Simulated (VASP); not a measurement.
## CdAu: equation of state with PBE

The system is CdAu.

```xyz
2
Lattice="3.3200 0.0000 0.0000 0.0000 3.3200 0.0000 0.0000 0.0000 3.3200" Properties=species:S:1:pos:R:3 pbc="T T T"
Au    0.0000    0.0000    0.0000
Cd    1.6600    1.6600    1.6600
```

```yaml
Program: VASP 6.6.1
Task: equation of state
Functional: PBE
Potentials_or_basis: VASP PAW PBE potentials, release 64 (Au, Cd)
Cutoff: 520 eV
k_mesh: 8 × 8 × 8
Occupations: fermi-dirac, width 0.05 eV
Spin: no spin polarisation
```

| Property | Result |
| --- | --- |
| Equilibrium volume | 19.53 Å³/atom (rough: see the caveat) |
| Bulk modulus | 92 GPa (rough) |

Energy against volume, from the lowest point:
```csv
volume (Å³/atom),energy (meV/atom)
17.199,106.55
17.565,72.16
17.931,45.52
18.297,25.76
18.663,12.05
19.029,3.67
19.395,0.00
```

All runs of the series together: 84 s on 1 thread of Intel(R) Xeon(R) 6975P-C (Granite Rapids), on a shared host.

Caveat: the minimum lies near or beyond the end of the volumes run. The run has no spin-orbit coupling, so splittings on Au are missing.
